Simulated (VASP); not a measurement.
Wanted: the native input for a VASP 6.6.1 run.

```
Task                   : single point
Functional             : PBE
Potentials or basis    : VASP PAW PBE potentials, release 64 (Na_pv, Ge_d, Au)
Cutoff                 : 520 eV
k mesh                 : 3 × 2 × 3
Occupations            : fermi-dirac, width 0.05 eV
Spin                   : no spin polarisation
Dipole correction      : no
Further INCAR settings : ALGO = Fast; EDIFF = 1e-07; NBANDS = 72
```

The structure of Na3Ge4Au4 (a cell with a defect) lies in POSCAR:

```
Na3Ge4Au4
1.0
   -2.2187942500      3.6317580000      3.7787751500
    8.8751780000      0.0000000000     -0.0000005900
    2.2187942500      3.6317580000     -3.7787751500
Na Ge Au
3 4 4
Direct
    0.4032638688      0.3134381376      0.5934143240
    0.5785384086      0.7887156586      0.4181116986
    0.2251863056      0.8699510685      0.7714750909
    0.6492412398      0.1598498726      1.0153008360
   -0.0186134726      0.1598389288      0.3474434773
    0.6419601129      0.6581638188      1.0041162501
   -0.0074734718      0.6581615116      0.3546810776
    0.1984209551      0.0041091305      0.1971679029
    0.7994914423      0.0041193042      0.7982526805
    0.1941215210      0.5090911870      0.1806025107
    0.8160753055      0.5091055381      0.8025308901
```

These files were run (other wordings do the same):

INCAR

```
PREC = Accurate
ENCUT = 520
EDIFF = 1E-7
ISMEAR = -1
SIGMA = 0.05
LREAL = F
LASPH = T
NELM = 60
ALGO = Fast
ISIF = 2
LWAVE = F
LCHARG = F
GGA = PE
NBANDS = 72
```

KPOINTS

```
regular mesh
0
Gamma
  3 2 3
```

Potentials or basis: VASP PAW PBE potentials, release 64 (Na_pv, Ge_d, Au).

The run is started by

```console
$ cat potpaw_PBE.64/Na_pv/POTCAR potpaw_PBE.64/Ge_d/POTCAR potpaw_PBE.64/Au/POTCAR > POTCAR
$ mpirun -np 1 vasp_std > vasp.out
```

Results of the run:

```yaml
Pressure: 1.7 GPa
Largest_force: 0.064 eV/Å
Band_gap_on_the_k_mesh: none (metal or under the smearing width)
```

Caveat: the k mesh is coarse (spacing up to 0.41 Å⁻¹), so the values aren't converged.

It took 4 min on 1 thread of Intel(R) Xeon(R) 6975P-C (Granite Rapids), on a shared host, peak memory 0.43 GiB.
